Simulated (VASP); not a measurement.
# RPA total energies of Li2O, part 5 of 6

Wanted: where the RPA puts the energy minimum of Li2O. The scan starts from a database cell, scaled to the smallest volume of the series. The cell is of the fluorite type, one of the forms listed for this formula. The start is a cell from a database of measured crystal structures.

VASP 6.6.1, plane waves and PAW; the level of theory is named at each step.

So far. Step 22 (Comparison: HSE06, volume ratio 1): Its energy is -5.5638 eV an atom, on a zero of its own. Step 23 (Orbitals, volume ratio 1.03): The run ends at a pressure of -0.70 GPa.

## 24. Exact exchange, volume ratio 1.03

This step: Hartree-Fock energy on PBE orbitals; plane waves and PAW (O_GW, Li_GW) (VASP 6.6.1).

Exact exchange at this point.

Contents of INCAR:

```
SYSTEM = Li2O
PREC = Accurate
ENCUT = 560
ISMEAR = 0
SIGMA = 0.05
LREAL = .FALSE.
GGA = PE
NBANDS = 10
ALGO = Eigenval
NELM = 1
LHFCALC = .TRUE.
AEXX = 1
ALDAC = 0
AGGAC = 0
PRECFOCK = Normal
LWAVE = .FALSE.
LCHARG = .FALSE.
```

Contents of POSCAR:

```
Li2O
1.0
    0.0000000000      2.3278232665      2.3278232665
    2.3278232665      0.0000000000      2.3278232665
    2.3278232665      2.3278232665      0.0000000000
O Li
1 2
Direct
    0.0000000000      0.0000000000      0.0000000000
    0.7500000000      0.7500000000      0.7500000000
    0.2500000000      0.2500000000      0.2500000000
```

Contents of KPOINTS:

```
Automatic mesh
0
Gamma
4 4 4
0 0 0
```

The projector-augmented-wave data sets are O_GW and Li_GW (PBE family, release 64).

The run starts from files that an earlier step left in the folder.

Started as:

```sh
$ mpirun -np 8 vasp_std
```

Output:

```text
[... set-up lines as in an earlier step ...]
 entering main loop
       N       E                     dE             d eps       ncg     rms          rms(c)
EIG:   1    -0.252510280831E+02   -0.25251E+02    0.00000E+00     0   0.000E+00
   1 F= -.25251028E+02 E0= -.25251028E+02  d E =-.397478E-28
```

Wall time 15 s (8 MPI ranks of Intel Xeon 6975P-C (Granite Rapids), shared host); peak memory 0.83 GiB; 78 s of CPU time.

Parts of OUTCAR (step 24):

```text
 POSITION                                       TOTAL-FORCE (eV/Angst)
 -----------------------------------------------------------------------------------
      0.00000      0.00000      0.00000         0.000000      0.000000      0.000000
      3.49173      3.49173      3.49173        -0.000000     -0.000000     -0.000000
      1.16391      1.16391      1.16391         0.000000      0.000000      0.000000
 -----------------------------------------------------------------------------------
    total drift:                                0.000000      0.000000      0.000000

  FREE ENERGIE OF THE ION-ELECTRON SYSTEM (eV)
  ---------------------------------------------------
  free  energy   TOTEN  =       -25.2510280831 eV

  energy  without entropy=      -25.2510280831  energy(sigma->0) =      -25.25102808

[... 2 parts as in an earlier step ...]

[... 1 further part left out ...]
[key lines of the parts left out:]
E-fermi :  -1.9110
```

The Hartree-Fock energy on these orbitals is -8.4170 eV an atom.

## 25. Empty bands, volume ratio 1.03

This step: PBE; plane waves and PAW (O_GW, Li_GW) (VASP 6.6.1).

The empty bands are made again, for the run that follows.

Contents of INCAR:

```
SYSTEM = Li2O
PREC = Accurate
ENCUT = 560
ISMEAR = 0
SIGMA = 0.05
LREAL = .FALSE.
GGA = PE
NBANDS = 768
ALGO = Exact
NELM = 1
LWAVE = .TRUE.
LCHARG = .FALSE.
LOPTICS = .TRUE.
NEDOS = 1000
CSHIFT = 0.1
```

POSCAR is that of step 24.

KPOINTS is that of step 24.

Started as:

```sh
$ mpirun -np 8 vasp_std
```

Output:

```text
[banner, memory and clock lines left out]
running    8 mpi-ranks, on    1 nodes
[...]
[... a notice as in an earlier step ...]

 LDA part: xc-table for (Slater+PW92), standard interpolation
 found WAVECAR, reading the header
  number of bands has changed, file:    10 present:   768
  trying to continue reading WAVECAR, but it might fail
 POSCAR, INCAR and KPOINTS ok, starting setup
[...]
reading WAVECAR
 random initialization beyond band           10
 the WAVECAR file was read successfully
 initial charge from wavefunction
 entering main loop
       N       E                     dE             d eps       ncg     rms          rms(c)
DIA:   1    -0.143165968772E+02   -0.14317E+02    0.00000E+00     0   0.000E+00
   1 F= -.14316597E+02 E0= -.14316597E+02  d E =-.115482E-16
 writing wavefunctions
 optical routines
 imaginary and real dielectric function
 recalculating local potential from charge density
 direction            1
 direction            2
 direction            3
```

Elapsed: 18 s, on 8 MPI ranks; peak memory 1 GiB; 98 s of CPU time.

Parts of OUTCAR (step 25):

```text
  Total       -0.1108190     -0.1108190     -0.1108190      0.0000000      0.0000000     -0.0000000
  in kB       -7.0379298     -7.0379298     -7.0379298      0.0000000      0.0000000     -0.0000000
  external PRESSURE =      -7.0379298 kB  Pullay stress =       0.0000000 kB

 POSITION                                       TOTAL-FORCE (eV/Angst)
 -----------------------------------------------------------------------------------
      0.00000      0.00000      0.00000         0.000000      0.000000      0.000000
      3.49173      3.49173      3.49173        -0.000000     -0.000000     -0.000000
      1.16391      1.16391      1.16391         0.000000      0.000000      0.000000
 -----------------------------------------------------------------------------------
    total drift:                                0.000000     -0.000000     -0.000000

  FREE ENERGIE OF THE ION-ELECTRON SYSTEM (eV)
  ---------------------------------------------------
  free  energy   TOTEN  =       -14.3165968772 eV

  energy  without entropy=      -14.3165968772  energy(sigma->0) =      -14.31659688

[... 1 part as in an earlier step ...]

[... 2 further parts left out ...]
[key lines of the parts left out:]
E-fermi :  -2.0098
```

WAVECAR now holds 768 bands for 8 electrons.

## 26. RPA correlation, volume ratio 1.03

This step: RPA correlation on PBE orbitals; plane waves and PAW (O_GW, Li_GW) (VASP 6.6.1).

RPA correlation at this point.

Contents of INCAR:

```
SYSTEM = Li2O
PREC = Accurate
ENCUT = 560
ISMEAR = 0
SIGMA = 0.05
LREAL = .FALSE.
GGA = PE
NBANDS = 768
ALGO = ACFDT
ENCUTGW = 200
NOMEGA = 12
PRECFOCK = Fast
LWAVE = .FALSE.
LCHARG = .FALSE.
```

POSCAR is that of step 25.

KPOINTS is that of step 25.

Started as:

```sh
$ mpirun -np 8 vasp_std
```

Output:

```text
[banner, memory and clock lines left out]
running    8 mpi-ranks, on    1 nodes
[...]
[... a notice as in an earlier step ...]

 LDA part: xc-table for (Slater+PW92), standard interpolation
 found WAVECAR, reading the header
 POSCAR, INCAR and KPOINTS ok, starting setup
[...]
reading WAVECAR
 the WAVECAR file was read successfully
 initial charge from wavefunction
 available memory per node:     41.49 GB, setting MAXMEM to     42490

 The Fermi energy was updated, please check that it is located mid-gap
 values below the HOMO (VB) or above the LUMO (CB) will cause erroneous energies
 E-fermi :   0.1744

 the WAVEDER file was read successfully
 set NWRITE>2 for more details about minimax calculation
 number of imaginary grid points requested:      12
 number of distinct grids requested:  1
 quadrature errors minimized for energies in [ 0.494E+01, 0.570E+03 ]
 bosonic grid (T=0, re) determined with error: 0.2651E-08
 bosonic grid (re): 0.2651E-08
[...]
NQ=   2    0.2500    0.0000    0.0000,
|.........|.........|.........|.........
 performed       4694000 updates of chi_q(r,r)
 total number of BLAS operations       1029.02 Gflops
NQ=   3    0.5000    0.0000    0.0000,
|.........|.........|.........|.........
 performed       7041000 updates of chi_q(r,r)
 total number of BLAS operations       1558.96 Gflops
NQ=   4    0.2500    0.2500    0.0000,
|.........|.........|.........|.........
 performed       9388000 updates of chi_q(r,r)
 total number of BLAS operations       2070.14 Gflops
NQ=   5    0.5000    0.2500    0.0000,
|.........|.........|.........|.........
 performed      11735000 updates of chi_q(r,r)
 total number of BLAS operations       2575.14 Gflops
NQ=   6   -0.2500    0.2500    0.0000,
|.........|.........|.........|.........
 performed      14082000 updates of chi_q(r,r)
 total number of BLAS operations       3080.14 Gflops
NQ=   7    0.5000    0.5000    0.0000,
|.........|.........|.........|.........
 performed      16429000 updates of chi_q(r,r)
 total number of BLAS operations       3502.60 Gflops
NQ=   8   -0.2500    0.5000    0.2500,
|.........|.........|.........|.........
 performed      18776000 updates of chi_q(r,r)
 total number of BLAS operations       3959.53 Gflops
 entering main loop
```

It took 58 s on 8 MPI ranks; peak memory 1.6 GiB.

OUTCAR, selected parts (step 26):

```text
      cutoff energy     smooth cutoff   RPA   correlation   Hartree contr. to MP2
---------------------------------------------------------------------------------
            200.000           160.000      -10.3488673071      -16.9476343328
            190.476           152.381      -10.2092127473      -16.7570755763
            181.406           145.125      -10.0622481529      -16.5529851744
            172.768           138.214       -9.9083624594      -16.3355213555
            164.541           131.632       -9.7491501674      -16.1062973300
            156.705           125.364       -9.5858541952      -15.8669441242
            149.243           119.394       -9.4133725181      -15.6096792858
            142.136           113.709       -9.2365659969      -15.3409737148
  linear regression

[... 2 parts as in an earlier step ...]

[... 2 further parts left out ...]
[key lines of the parts left out:]
E-fermi :   0.1744
```

Extrapolated by the program to an infinite response cutoff, the correlation energy is -3.9978 eV an atom, -9 meV against the point before. With exact exchange the total is -12.4148 eV an atom.

## 27. Comparison: r2SCAN, volume ratio 1.03

This step: r2SCAN; plane waves and PAW (O_GW, Li_GW) (VASP 6.6.1).

The comparison at this point.

Contents of INCAR:

```
SYSTEM = Li2O
PREC = Accurate
ENCUT = 560
EDIFF = 1E-06
NELM = 100
ISMEAR = 0
SIGMA = 0.05
LREAL = .FALSE.
ALGO = Normal
METAGGA = R2SCAN
LASPH = .TRUE.
NBANDS = 10
LWAVE = .FALSE.
LCHARG = .FALSE.
KPAR = 8
```

POSCAR is that of step 26.

KPOINTS is that of step 26.

Started as:

```sh
$ mpirun -np 8 vasp_std
```

Output:

```text
[... set-up lines as in an earlier step ...]
 entering main loop
       N       E                     dE             d eps       ncg     rms          rms(c)
DAV:   1     0.204434109254E+02    0.20443E+02   -0.41013E+03   160   0.775E+02
DAV:   2    -0.191410927262E+02   -0.39585E+02   -0.33099E+02   188   0.184E+02
DAV:   3    -0.205815588269E+02   -0.14405E+01   -0.14348E+01   200   0.313E+01
DAV:   4    -0.205928857669E+02   -0.11327E-01   -0.11326E-01   190   0.312E+00
[...]
DAV:  11    -0.166196903649E+02    0.50233E-04   -0.11327E-04   174   0.152E-01    0.221E-02
DAV:  12    -0.166196816121E+02    0.87528E-05   -0.44845E-05   230   0.718E-02    0.418E-03
DAV:  13    -0.166196806689E+02    0.94324E-06   -0.14873E-06   166   0.156E-02
   1 F= -.16619681E+02 E0= -.16619681E+02  d E =-.485113E-18
```

The job ended after 9.2 s (8 MPI ranks; peak memory 1.1 GiB).

OUTCAR, selected parts (step 27):

```text
  Total       -0.5136392     -0.5136392     -0.5136392     -0.0000000      0.0000000     -0.0000000
  in kB      -32.6203563    -32.6203563    -32.6203563     -0.0000000      0.0000000     -0.0000000
  external PRESSURE =     -32.6203563 kB  Pullay stress =       0.0000000 kB

 POSITION                                       TOTAL-FORCE (eV/Angst)
 -----------------------------------------------------------------------------------
      0.00000      0.00000      0.00000         0.000000      0.000000     -0.000000
      3.49173      3.49173      3.49173        -0.000000      0.000000      0.000000
      1.16391      1.16391      1.16391         0.000000     -0.000000     -0.000000
 -----------------------------------------------------------------------------------
    total drift:                               -0.000000     -0.000000     -0.000000

  FREE ENERGIE OF THE ION-ELECTRON SYSTEM (eV)
  ---------------------------------------------------
  free  energy   TOTEN  =       -16.6196806689 eV

  energy  without entropy=      -16.6196806689  energy(sigma->0) =      -16.61968067

[... 2 parts as in an earlier step ...]

[... 1 further part left out ...]
[key lines of the parts left out:]
E-fermi :  -2.3960
```

Its energy is -5.5399 eV an atom, on a zero of its own.

## 28. Orbitals for comparison: HSE06, volume ratio 1.03

This step: PBE; plane waves and PAW (O_GW, Li_GW) (VASP 6.6.1).

Starting orbitals, as before.

Contents of INCAR:

```
SYSTEM = Li2O
PREC = Accurate
ENCUT = 560
EDIFF = 1E-05
NELM = 100
ISMEAR = 0
SIGMA = 0.05
LREAL = .FALSE.
ALGO = Normal
GGA = PE
NBANDS = 10
LORBIT = 11
LWAVE = .TRUE.
LCHARG = .FALSE.
KPAR = 8
```

POSCAR is that of step 27.

KPOINTS is that of step 27.

Started as:

```sh
$ mpirun -np 8 vasp_std
```

Output:

```text
[... set-up lines as in an earlier step ...]
 entering main loop
       N       E                     dE             d eps       ncg     rms          rms(c)
[... 10 cycles as in an earlier step ...]
DAV:  11    -0.143165975766E+02   -0.27355E-05   -0.34300E-05   180   0.489E-02
   1 F= -.14316598E+02 E0= -.14316598E+02  d E =-.158598E-11
 writing wavefunctions
```

Wall time 3 s (8 MPI ranks); peak memory 1.2 GiB.

From OUTCAR (step 28):

```text
  Total       -0.1318941     -0.1318941     -0.1318941      0.0000000      0.0000000     -0.0000000
  in kB       -8.3763699     -8.3763699     -8.3763699      0.0000000      0.0000000     -0.0000000
  external PRESSURE =      -8.3763699 kB  Pullay stress =       0.0000000 kB

 POSITION                                       TOTAL-FORCE (eV/Angst)
 -----------------------------------------------------------------------------------
      0.00000      0.00000      0.00000         0.000000     -0.000000     -0.000000
      3.49173      3.49173      3.49173        -0.000000     -0.000000      0.000000
      1.16391      1.16391      1.16391         0.000000      0.000000      0.000000
 -----------------------------------------------------------------------------------
    total drift:                                0.000000     -0.000000     -0.000000

  FREE ENERGIE OF THE ION-ELECTRON SYSTEM (eV)
  ---------------------------------------------------
  free  energy   TOTEN  =       -14.3165975766 eV

  energy  without entropy=      -14.3165975766  energy(sigma->0) =      -14.31659758

[... 2 parts as in an earlier step ...]

[... 1 further part left out ...]
[key lines of the parts left out:]
E-fermi :  -2.0657
```

The run ends at a pressure of -0.84 GPa.

## 29. Comparison: HSE06, volume ratio 1.03

This step: HSE06; plane waves and PAW (O_GW, Li_GW) (VASP 6.6.1).

The comparison at this point.

Contents of INCAR:

```
SYSTEM = Li2O
PREC = Accurate
ENCUT = 560
EDIFF = 1E-06
NELM = 100
ISMEAR = 0
SIGMA = 0.05
LREAL = .FALSE.
ALGO = Normal
LHFCALC = .TRUE.
AEXX = 0.25
GGA = PE
HFSCREEN = 0.2
LASPH = .TRUE.
NBANDS = 10
PRECFOCK = Fast
LWAVE = .FALSE.
LCHARG = .FALSE.
KPAR = 8
```

POSCAR is that of step 28.

KPOINTS is that of step 28.

The WAVECAR or CHGCAR of an earlier step is read.

Started as:

```sh
$ mpirun -np 8 vasp_std
```

Output:

```text
[... set-up lines as in an earlier step ...]
 entering main loop
       N       E                     dE             d eps       ncg     rms          rms(c)
DAV:   1    -0.166808170874E+02   -0.16681E+02   -0.35273E-01   172   0.745E+00    0.339E-01
DAV:   2    -0.166810098501E+02   -0.19276E-03   -0.62854E-03   234   0.932E-01    0.238E-01
DAV:   3    -0.166803252552E+02    0.68459E-03   -0.13040E-03   206   0.189E-01    0.163E-01
DAV:   4    -0.166800983722E+02    0.22688E-03   -0.11348E-04   174   0.229E-01    0.933E-02
DAV:   5    -0.166800232084E+02    0.75164E-04   -0.58403E-05   172   0.160E-01    0.490E-02
DAV:   6    -0.166800021250E+02    0.21083E-04   -0.11644E-05   170   0.661E-02    0.280E-02
DAV:   7    -0.166799962111E+02    0.59139E-05   -0.53130E-06   166   0.308E-02    0.170E-02
DAV:   8    -0.166799949920E+02    0.12191E-05   -0.18222E-06   158   0.207E-02    0.103E-02
DAV:   9    -0.166799949285E+02    0.63445E-07   -0.61351E-07   134   0.140E-02
   1 F= -.16679995E+02 E0= -.16679995E+02  d E =-.739159E-19
```

The job ended after 12 s (8 MPI ranks; peak memory 1.8 GiB; 72 s of CPU time).

Parts of OUTCAR (step 29):

```text
 POSITION                                       TOTAL-FORCE (eV/Angst)
 -----------------------------------------------------------------------------------
      0.00000      0.00000      0.00000        -0.000000     -0.000000     -0.000000
      3.49173      3.49173      3.49173         0.000000      0.000000      0.000000
      1.16391      1.16391      1.16391        -0.000000     -0.000000     -0.000000
 -----------------------------------------------------------------------------------
    total drift:                                0.000000      0.000000      0.000000

  FREE ENERGIE OF THE ION-ELECTRON SYSTEM (eV)
  ---------------------------------------------------
  free  energy   TOTEN  =       -16.6799949285 eV

  energy  without entropy=      -16.6799949285  energy(sigma->0) =      -16.67999493

[... 2 parts as in an earlier step ...]

[... 1 further part left out ...]
[key lines of the parts left out:]
E-fermi :  -3.2107
```

Its energy is -5.5600 eV an atom, on a zero of its own.

## 30. Orbitals, volume ratio 1.06

This step: PBE; plane waves and PAW (O_GW, Li_GW) (VASP 6.6.1).

The same chain follows at a volume ratio of 1.06.

Contents of INCAR:

```
SYSTEM = Li2O
PREC = Accurate
ENCUT = 560
EDIFF = 1E-08
NELM = 100
ISMEAR = 0
SIGMA = 0.05
LREAL = .FALSE.
ALGO = Normal
GGA = PE
NBANDS = 10
LORBIT = 11
LWAVE = .TRUE.
LCHARG = .FALSE.
KPAR = 8
```

Contents of POSCAR:

```
Li2O
1.0
    0.0000000000      2.3502075557      2.3502075557
    2.3502075557      0.0000000000      2.3502075557
    2.3502075557      2.3502075557      0.0000000000
O Li
1 2
Direct
    0.0000000000      0.0000000000      0.0000000000
    0.7500000000      0.7500000000      0.7500000000
    0.2500000000      0.2500000000      0.2500000000
```

KPOINTS is that of step 29.

Started as:

```sh
$ mpirun -np 8 vasp_std
```

Output:

```text
[... set-up lines as in an earlier step ...]
 entering main loop
       N       E                     dE             d eps       ncg     rms          rms(c)
DAV:   1     0.254658363371E+02    0.25466E+02   -0.37956E+03   160   0.739E+02
DAV:   2    -0.142789517223E+02   -0.39745E+02   -0.36363E+02   182   0.188E+02
DAV:   3    -0.159819388536E+02   -0.17030E+01   -0.16970E+01   194   0.347E+01
DAV:   4    -0.160014120520E+02   -0.19473E-01   -0.19470E-01   186   0.403E+00
[...]
DAV:  13    -0.143087529543E+02   -0.43018E-07   -0.92804E-08   186   0.307E-03    0.205E-04
DAV:  14    -0.143087529875E+02   -0.33262E-07   -0.47625E-09   118   0.660E-04    0.167E-04
DAV:  15    -0.143087529914E+02   -0.38793E-08   -0.26352E-09    86   0.720E-04
   1 F= -.14308753E+02 E0= -.14308753E+02  d E =-.220594E-21
 writing wavefunctions
```

Wall time 3.6 s (8 MPI ranks); peak memory 1.2 GiB.

OUTCAR, selected parts (step 30):

```text
  Total       -0.4584624     -0.4584624     -0.4584624      0.0000000      0.0000000     -0.0000000
  in kB      -28.2921334    -28.2921334    -28.2921334      0.0000000      0.0000000     -0.0000000
  external PRESSURE =     -28.2921334 kB  Pullay stress =       0.0000000 kB

 POSITION                                       TOTAL-FORCE (eV/Angst)
 -----------------------------------------------------------------------------------
      0.00000      0.00000      0.00000         0.000000     -0.000000     -0.000000
      3.52531      3.52531      3.52531        -0.000000     -0.000000     -0.000000
      1.17510      1.17510      1.17510         0.000000      0.000000      0.000000
 -----------------------------------------------------------------------------------
    total drift:                                0.000000     -0.000000     -0.000000

  FREE ENERGIE OF THE ION-ELECTRON SYSTEM (eV)
  ---------------------------------------------------
  free  energy   TOTEN  =       -14.3087529914 eV

  energy  without entropy=      -14.3087529914  energy(sigma->0) =      -14.30875299

[... 1 part as in an earlier step ...]

[... 2 further parts left out ...]
[key lines of the parts left out:]
E-fermi :  -2.0112
```

The run ends at a pressure of -2.83 GPa.

(Part 5 of 6 ends here.)

[Lines on the potential files, build, host, timing and source positions are cut from VASP's logs without a mark.]

[Logs are printed without paths, hosts, clocks, repeated set-up lines and the standing remarks that a program may print on its own settings, such as how far it seeks lower states.]

[Hosts, paths, dates, database ids (printed as entryN), source tags and the programs' standing remarks are cut or masked in the printed files.]

[Pressures printed for these runs are not shown converged in the cutoff: they can be off by several GPa and have the wrong sign.]
